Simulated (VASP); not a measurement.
# A single sheet of TaSe2 in VASP, part 2 of 3

Wanted: how a single sheet of TaSe2 relaxes, and what it costs to take an electron out.

VASP 6.6.1; LDA, spin-polarised, with small moments to start from; plane waves and PAW (Se, Ta).

So far. Step 2 (Relaxing the slab): The run ended after 3 ionic steps, 0.004 eV below its first step, once the forces on the free atoms met EDIFFG = -0.03.

## 3. Vacuum level and density of states

A static run writes the electrostatic potential without exchange and correlation (LVHAR), which is flat in the vacuum and gives the level to count from. The dipole correction cancels the field that unlike faces would set up across the vacuum.

INCAR

```
SYSTEM = TaSe2
PREC = Normal
ENCUT = 300
EDIFF = 1E-06
NELM = 120
ISMEAR = 0
SIGMA = 0.05
LREAL = .FALSE.
ALGO = Fast
GGA = CA
NBANDS = 23
ISPIN = 2
MAGMOM = 0.6 0.6 0.6
LMAXMIX = 4
LORBIT = 11
LWAVE = .TRUE.
LCHARG = .TRUE.
IDIPOL = 3
LDIPOL = .TRUE.
DIPOL = 0.5 0.5 0.5
LVHAR = .TRUE.
LVACPOTAV = .TRUE.
LELF = .TRUE.
NEDOS = 1500
```

POSCAR

```
TaSe2
1.0
    3.4403539430      0.0000000000      0.0000000000
    1.7394764750      2.9682076820      0.0000000000
    0.0000000000      0.0000000000     18.3283883400
Se Ta
2 1
Direct
    0.8335419147      0.8335419147      0.5899608600
    0.8335419147      0.8335419147      0.4100391400
    0.5009161706      0.5009161706      0.5000000000
```

KPOINTS

```
Automatic mesh
0
Gamma
8 8 1
0 0 0
```

KPOINTS_OPT

```
Line mode
14
Line-mode
Reciprocal
  0.00000000   0.00000000   0.00000000 GAMMA
  0.33209137  -0.33209137   0.00000000 X

  0.33209137  -0.33209137   0.00000000 X
  0.66790863   0.33209137   0.00000000 A1

  0.66790863   0.33209137   0.00000000 A1
  0.50000000   0.50000000   0.00000000 Y

  0.50000000   0.50000000   0.00000000 Y
  0.00000000   0.00000000   0.00000000 GAMMA
```

Potentials, in the order of the species: Se and Ta (LDA family, release 64).

Command:

```console
> mpirun -np 2 vasp_std
```

Log:

```text
[banner, memory and clock lines left out]
running    2 mpi-ranks, on    1 nodes
 distrk:  each k-point on    2 cores,    1 groups
 distr:  one band on    1 cores,    2 groups

 POSCAR found type information on POSCAR SeTa
 POSCAR found :  2 types and       3 ions
 LDA part: xc-table for (Slater(with rela. corr.)+CA(PZ))
 , standard interpolation
|                                                                             |
|           W    W    AA    RRRRR   N    N  II  N    N   GGGG   !!!           |
|           W    W   A  A   R    R  NN   N  II  NN   N  G    G  !!!           |
|           W    W  A    A  R    R  N N  N  II  N N  N  G       !!!           |
|           W WW W  AAAAAA  RRRRR   N  N N  II  N  N N  G  GGG   !            |
|           WW  WW  A    A  R   R   N   NN  II  N   NN  G    G                |
|           W    W  A    A  R    R  N    N  II  N    N   GGGG   !!!           |
|                                                                             |
|     The number of bands has been changed from the values supplied in        |
|     The orbitals not found in the WAVECAR file will be initialized with     |
|     random numbers, which is usually adequate. For correlated               |
|     calculations, however, you should redo the groundstate calculation.     |
|     I found NBANDS = 23. Now, NBANDS = 24.                                  |
|                                                                             |

 POSCAR, INCAR and KPOINTS ok, starting setup
 FFT: planning ... GRIDC
 FFT: planning ... GRID_SOFT
 FFT: planning ... GRID
 WAVECAR not read
 entering main loop
       N       E                     dE             d eps       ncg     rms          rms(c)
DAV:   1     0.658813128888E+02    0.65881E+02   -0.39332E+03  2016   0.329E+02
DAV:   2    -0.172546607414E+02   -0.83136E+02   -0.77066E+02  2736   0.954E+01
DAV:   3    -0.244749676262E+02   -0.72203E+01   -0.70866E+01  2728   0.305E+01
DAV:   4    -0.245940741396E+02   -0.11911E+00   -0.11903E+00  2488   0.453E+00
DAV:   5    -0.245961301563E+02   -0.20560E-02   -0.20560E-02  2856   0.541E-01    0.168E+01
RMM:   6    -0.235740401118E+02    0.10221E+01   -0.11837E+00  2270   0.331E+00    0.792E+00
RMM:   7    -0.234559771863E+02    0.11806E+00   -0.30340E-01  2213   0.173E+00    0.265E+00
RMM:   8    -0.234540833919E+02    0.18938E-02   -0.65337E-02  2532   0.931E-01    0.790E-01
RMM:   9    -0.234663091475E+02   -0.12226E-01   -0.56715E-03  2647   0.325E-01    0.708E-01
RMM:  10    -0.234801752771E+02   -0.13866E-01   -0.22305E-03  2491   0.175E-01    0.608E-01
RMM:  11    -0.235029252494E+02   -0.22750E-01   -0.18902E-03  2652   0.150E-01    0.421E-01
RMM:  12    -0.235160366349E+02   -0.13111E-01   -0.17721E-03  2812   0.132E-01    0.227E-01
RMM:  13    -0.235192687622E+02   -0.32321E-02   -0.46528E-04  2821   0.680E-02    0.129E-01
RMM:  14    -0.235209040589E+02   -0.16353E-02   -0.21938E-04  2925   0.459E-02    0.640E-02
RMM:  15    -0.235214190950E+02   -0.51504E-03   -0.76241E-05  2883   0.279E-02    0.387E-02
RMM:  16    -0.235216412226E+02   -0.22213E-03   -0.27293E-05  2828   0.175E-02    0.240E-02
RMM:  17    -0.235218770615E+02   -0.23584E-03   -0.33368E-05  2854   0.178E-02    0.120E-02
RMM:  18    -0.235220350916E+02   -0.15803E-03   -0.18192E-05  2910   0.123E-02    0.696E-03
RMM:  19    -0.235221349093E+02   -0.99818E-04   -0.83845E-06  2846   0.812E-03    0.382E-03
RMM:  20    -0.235222041884E+02   -0.69279E-04   -0.49693E-06  2795   0.556E-03    0.214E-03
RMM:  21    -0.235222552774E+02   -0.51089E-04   -0.35194E-06  2777   0.435E-03    0.179E-03
RMM:  22    -0.235222700011E+02   -0.14724E-04   -0.11630E-06  2623   0.247E-03    0.977E-04
RMM:  23    -0.235222746733E+02   -0.46722E-05   -0.46794E-07  2490   0.162E-03    0.655E-04
RMM:  24    -0.235222756107E+02   -0.93735E-06   -0.10206E-07  2339   0.914E-04
|                                                                             |
|           W    W    AA    RRRRR   N    N  II  N    N   GGGG   !!!           |
|           W    W   A  A   R    R  NN   N  II  NN   N  G    G  !!!           |
|           W    W  A    A  R    R  N N  N  II  N N  N  G       !!!           |
|           W WW W  AAAAAA  RRRRR   N  N N  II  N  N N  G  GGG   !            |
|           WW  WW  A    A  R   R   N   NN  II  N   NN  G    G                |
|           W    W  A    A  R    R  N    N  II  N    N   GGGG   !!!           |
|                                                                             |
|     Did not find any points to average over, which means that no vacuum     |
|     field-free region was found. Please increase the size of  your cell     |
|     in the dimension of the dipole correction to obtain accurate            |
|     workfunction values.                                                    |
|                                                                             |

   1 F= -.23522276E+02 E0= -.23519661E+02  d E =-.522822E-02  mag=     0.0007
 Start KPOINTS_OPT (optional k-point list driver)
k-point batch [1-21\56]
       N       E                     dE             ncg
DAV:   1    -0.806130178018E+03   -0.74451E+04     2024
DAV:   2    -0.244101673179E+04   -0.16349E+04     2744
DAV:   3    -0.258235765837E+04   -0.14134E+03     2720
DAV:   4    -0.258458763535E+04   -0.22300E+01     2520
DAV:   5    -0.258463638495E+04   -0.48750E-01     3016
DAV:   6    -0.258463765069E+04   -0.12657E-02     2632
DAV:   7    -0.258463770806E+04   -0.57368E-04     2928
DAV:   8    -0.258463770981E+04   -0.17446E-05     1992
DAV:   9    -0.258463770986E+04   -0.57950E-07     1936
[...]
k-point batch [43-56\56]
       N       E                     dE             ncg
DAV:   1     0.260922434712E+04   -0.32145E+04     1360
DAV:   2     0.151622466840E+04   -0.10930E+04     1768
DAV:   3     0.141424200240E+04   -0.10198E+03     1792
DAV:   4     0.141268858821E+04   -0.15534E+01     1584
DAV:   5     0.141265369512E+04   -0.34893E-01     2032
DAV:   6     0.141265260723E+04   -0.10879E-02     1600
DAV:   7     0.141265254890E+04   -0.58334E-04     2096
DAV:   8     0.141265254781E+04   -0.10899E-05     1208
DAV:   9     0.141265254774E+04   -0.65671E-07     1280
 writing wavefunctions
```

The job ended after 86 s (2 MPI ranks of AMD EPYC 7R43, shared host; peak memory 0.28 GiB).

Parts of OUTCAR (step 3):

```text
The static configuration has the point symmetry C_2v.

 Found     21 irreducible k-points:

   k-points           NKPTS =     21   k-points in BZ     NKDIM =     21   number of bands    NBANDS=     24

   NELECT =      17.0000    total number of electrons

 dipolmoment           0.000000      0.000000     -0.000000 electrons x Angstroem

 E-fermi :  -2.2497

 spin component 1
 k-point     1 :       0.0000    0.0000    0.0000
  band No.  band energies     occupation
    ...
      4      -4.2922      1.00000
      5      -4.2196      1.00000
      6      -3.7572      1.00000
      7      -3.1564      1.00000
      8      -3.0935      1.00000
      9      -1.5232      0.00000
     10       1.0379      0.00000
     11       1.0608      0.00000
     12       1.1732      0.00000
     13       1.2543      0.00000
    ...

 k-point     2 :       0.1250   -0.0000    0.0000
  band No.  band energies     occupation
    ...
      4      -4.9122      1.00000
      5      -4.2798      1.00000
      6      -4.0903      1.00000
      7      -3.4890      1.00000
      8      -3.0679      1.00000
      9      -1.6907      0.00000
     10       0.6765      0.00000
     11       0.7927      0.00000
     12       0.9914      0.00000
     13       1.4578      0.00000
    ...

 k-point     3 :       0.2500   -0.0000    0.0000
  band No.  band energies     occupation
    ...
      5      -5.2606      1.00000
      6      -4.1355      1.00000
      7      -3.6568      1.00000
      8      -3.3757      1.00000
      9      -2.3268      0.98533
     10       0.5147      0.00000
     11       0.7073      0.00000
     12       1.0744      0.00000
     13       2.1931      0.00000
     14       3.7192      0.00000
    ...

 k-point     4 :       0.3750   -0.0000    0.0000
  band No.  band energies     occupation
    ...
      5      -6.0142      1.00000
      6      -4.6351      1.00000
      7      -3.6201      1.00000
      8      -3.2694      1.00000
      9      -2.7090      1.00000
     10       0.7488      0.00000
     11       0.9011      0.00000
     12       1.6789      0.00000
     13       2.6752      0.00000
     14       3.4905      0.00000
    ...

  Total       -1.2406403     -1.0942373     -0.0453342     -0.1249096      0.0000000      0.0000000
  in kB      -10.6202511     -9.3669978     -0.3880743     -1.0692631      0.0000000      0.0000000
  external PRESSURE =      -6.7917744 kB  Pullay stress =       0.0000000 kB

 POSITION                                       TOTAL-FORCE (eV/Angst)
 -----------------------------------------------------------------------------------
      4.31761      2.47413     10.81303         0.003238      0.001856     -0.002078
      4.31761      2.47413      7.51536         0.003238      0.001856      0.002078
      2.59466      1.48682      9.16419        -0.006476     -0.003711      0.000000
 -----------------------------------------------------------------------------------
    total drift:                                0.000085      0.000049     -0.000000

  FREE ENERGIE OF THE ION-ELECTRON SYSTEM (eV)
  ---------------------------------------------------
  free  energy   TOTEN  =       -23.5222756107 eV

  energy  without entropy=      -23.5170473871  energy(sigma->0) =      -23.51966150

 vacuum level on the upper side and lower side of the slab         3.439         3.439

 total charge
# of ion       s       p       d       tot
------------------------------------------
    1        1.472   2.379   0.054   3.905
    2        1.472   2.379   0.054   3.905
    3        0.549   0.748   3.349   4.647
--------------------------------------------------
tot          3.494   5.506   3.457  12.457

 magnetization (x)
# of ion       s       p       d       tot
------------------------------------------
    1        0.000   0.000   0.000   0.000
    2        0.000   0.000   0.000   0.000
    3        0.000   0.000   0.000   0.000
--------------------------------------------------
tot          0.000   0.000   0.000   0.001

[... 6 parts as in an earlier step ...]

[... 10 further parts left out ...]
```

With spin, VASP writes an ELF for each channel.

This step gave:

```
electronic cycles                          : 24
Fermi energy                               : -2.250 eV
DOS at the Fermi level                     : 3.882 states/eV/cell
vacuum levels                              : 3.439, 3.439 eV
work functions of the upper and lower face : 5.689, 5.689 eV
```

Both spin channels agree. Electronic bands along the path, in eV, zero at the Fermi level; # counts the bands kept:

```
          point     #3     #4     #5     #6     #7    #8    #9   #10
              Γ  -1.97  -1.51  -0.91  -0.84   0.73  3.29  3.31  3.42
0.46 of the way  -2.96  -2.44  -1.63  -0.82  -0.03  2.49  3.10  3.13
              X  -3.80  -3.28  -2.70  -1.63   0.66  2.11  3.80  4.26
0.54 of the way  -3.61  -2.57  -1.43  -0.96  -0.27  3.15  3.51  4.17
             A1  -3.80  -3.28  -2.70  -1.63   0.66  2.11  3.80  4.26
0.46 of the way  -3.52  -2.69  -2.47  -1.50   0.25  2.73  3.79  4.13
              Y  -3.62  -2.49  -1.46  -0.81  -0.35  3.14  3.48  4.19
0.54 of the way  -2.87  -1.72  -1.42  -1.08   0.01  2.72  3.04  3.25
              Γ  -1.97  -1.51  -0.91  -0.84   0.73  3.29  3.31  3.42
```

Of the projections kept (Se, Ta), the largest for each band there; the rest of the weight can lie on other orbitals:

```
point       #3       #4       #5       #6       #7       #8       #9      #10
    Γ  Ta 0.65  Se 0.88  Ta 0.54  Ta 0.54  Ta 0.83  Ta 0.57  Ta 0.57  Se 0.53
    X  Se 0.62  Se 0.61  Se 0.76  Se 0.62  Ta 0.83  Ta 0.95  Ta 0.75  Ta 0.83
   A1  Se 0.62  Se 0.61  Se 0.76  Se 0.62  Ta 0.83  Ta 0.95  Ta 0.75  Ta 0.83
    Y  Se 0.53  Ta 0.54  Se 0.70  Se 0.78  Ta 0.79  Ta 0.97  Ta 0.95  Ta 0.62
    Γ  Ta 0.65  Se 0.88  Ta 0.54  Ta 0.54  Ta 0.83  Ta 0.57  Ta 0.57  Se 0.53
```

The density of states has structure finer than the step of the table below, so its rows give means over 1 eV, whole bins alone (the curve runs from -12.0 to 8.00 eV). Peaks (eV: height): total -3.6: 13.6, 3.0: 11.0, 3.5: 8.32, 7.6: 9.07; Se s -3.9: 0.275, -3.6: 0.407, 5.2: 0.281, 7.6: 0.340; Se p -3.6: 4.78, -2.7: 2.86, -1.4: 3.71, -1.0: 2.49; Ta s -5.3: 0.683, -4.9: 0.696, 5.5: 1.10, 7.1: 0.855; Ta p -3.6: 0.698, -2.7: 0.613, 7.3: 0.539, 7.6: 0.720.

Table of density of states by energy, zero at the Fermi level; means over each step; values in states/eV/cell:

```
energy (eV)  total     Se s     Se p     Ta s     Ta p     Ta d
         -7      0        0        0        0        0        0
         -6  0.101  0.00139   0.0313   0.0182  0.00272  0.00913
         -5   2.11   0.0472    0.652    0.270   0.0534    0.355
         -4   2.88   0.0852     1.01    0.110    0.157    0.585
         -3   2.24   0.0191    0.857   0.0213    0.115    0.577
         -2   2.20   0.0102    0.849   0.0193    0.104    0.659
         -1   2.56   0.0241     1.22   7.2e-4    0.156    0.424
          0   1.68  0.00937    0.218   0.0160   0.0537     1.00
          1  0.280  0.00155   0.0325  0.00472  0.00215    0.180
          2  0.190   7.2e-6  0.00638   0.0128   7.0e-4    0.147
          3   4.27   0.0537    0.539   0.0466   0.0523     2.63
          4   2.17   0.0503    0.319   0.0137   0.0222     1.14
          5   1.92   0.0510    0.346    0.103   0.0136    0.749
          6   1.74   0.0304    0.106    0.201   0.0413   0.0763
          7   2.66   0.0526    0.178    0.197    0.125    0.127
```

Zero at the Fermi level. The planar average of the electrostatic potential by height:

height (Å), planar average of the electrostatic potential (eV) and a bar from the least value:
```
        0       5.69 ##############################
        1       5.69 ##############################
        2       5.69 ##############################
        3       5.69 ##############################
        4       5.69 ##############################
        5       5.67 ##############################
        6       5.16 #############################
        7      -4.71 ########
        8      -7.78 ##
        9      -7.34 ###
       10      -4.74 ########
       11      -8.78 
       12       4.26 ###########################
       13       5.62 ##############################
       14       5.69 ##############################
       15       5.69 ##############################
       16       5.69 ##############################
       17       5.69 ##############################
       18       5.69 ##############################
```

Density of states in the PAW spheres, an atom over height of the layer and energy from the Fermi level.

Ten even steps from '_' (0.00 states/eV) to '@' (1.93 states/eV), each cell a mean:
```
__--__
..@@..
__::__
::..::
======
--==--
::++::
..--..
--**--
......
--++--
::--::
..::..
::==::
..::..
__..__
______
______
______
______
______
______
```
Columns: height of the layer (Å) from 7.5 to 10.8; rows upwards: energy from the Fermi level (eV) from -7.9 to 0.5.

Electrostatic potential energy in the ca plane at fractional y = 0.834, with atoms of Se within 0.2 Å of it. With pseudopotentials it is smooth inside the atoms' cores, unlike the true potential.

Values in eV, 5 rows by 16 columns, each cell a mean:
```
  3   3   3   3   3  -4 -44 -19 -11 -46 -11   3   3   3   3   3
  3   3   3   3   3  -1 -37 -12  -7 -39  -5   3   3   3   3   3
  3   3   3   3   3   2  -2  -6  -7  -3   2   3   3   3   3   3
  3   3   3   3   3   3   0  -7  -9   0   2   3   3   3   3   3
  3   3   3   3   3   1 -21  -8  -6 -23  -1   3   3   3   3   3
```
Columns run along c (18.3 Å; values clipped at the 3rd and 97th percentile), rows up along a (3.4 Å). Atoms in or near the plane, at fractional coordinates: Se at (0.59, 0.83), Se at (0.41, 0.83).

Valence density in the ca plane at fractional y = 0.834, with atoms of Se within 0.2 Å of it. It is the smooth field of the valence electrons, not physical close to the nuclei.

Ten even steps from '0' (-0.11 e/Å³) to '9' (0.81 e/Å³), each cell a mean:
```
11111111111111249628743595397211111111111111
11111111111111249508843593197211111111111111
11111111111111137999643589995211111111111111
11111111111111123566433456642111111111111111
11111111111111112233333333221111111111111111
11111111111111111233333333221111111111111111
11111111111111113455433445532111111111111111
11111111111111136999643589984211111111111111
```
Columns run along c (18.3 Å), rows up along a (3.4 Å). Atoms in or near the plane, at fractional coordinates: Se at (0.59, 0.83), Se at (0.41, 0.83).

ELF of up spins in the ca plane at fractional y = 0.834, with atoms of Se within 0.2 Å of it. It is the smooth field of the valence electrons, not physical close to the nuclei.

Ten even steps from '0' (0.00) to '9' (0.93), each cell a mean:
```
00000000000225899867742676699974500000000000
00000000000235899857742676699974300000000000
00000000001014799988742688899852100000000000
00000000000001357887522478876420000000000000
00000000000000001233211123321000000000000000
00000000000000001222211123210000001000000000
00000000000001246777521367775310000000000000
00000000000013689988742588899852000000000000
```
Columns run along c (18.3 Å), rows up along a (3.4 Å). Atoms in or near the plane, at fractional coordinates: Se at (0.59, 0.83), Se at (0.41, 0.83).

The map of layer states is cut here 0.5 eV above the Fermi level, so it leaves out the states above that.

The vacuum level lies 5.69 eV above the Fermi level at the upper face; both faces agree, as the slab has next to no dipole.

The program found no field-free point at its default tolerance, but its printed level agrees with the flat part of the planar average.

On this mesh the fine structure of the density of states is sampling noise, and high empty states may be cut by the number of bands.

(Continued in part 3 of 3.)

[Lines on the potential files, build, host, timing and source positions are cut from VASP's logs without a mark.]

[Logs are printed without paths, hosts, clocks, repeated set-up lines and the standing remarks that a program may print on its own settings, such as how far it seeks lower states.]

[Hosts, paths, dates, database ids (printed as entryN), source tags and the programs' standing remarks are cut or masked in the printed files.]

[In band tables of VASP the shares of atoms and orbitals are scaled to a sum of 1 inside the atoms' spheres.]

[Runs that stopped without an error message from VASP are left out.]
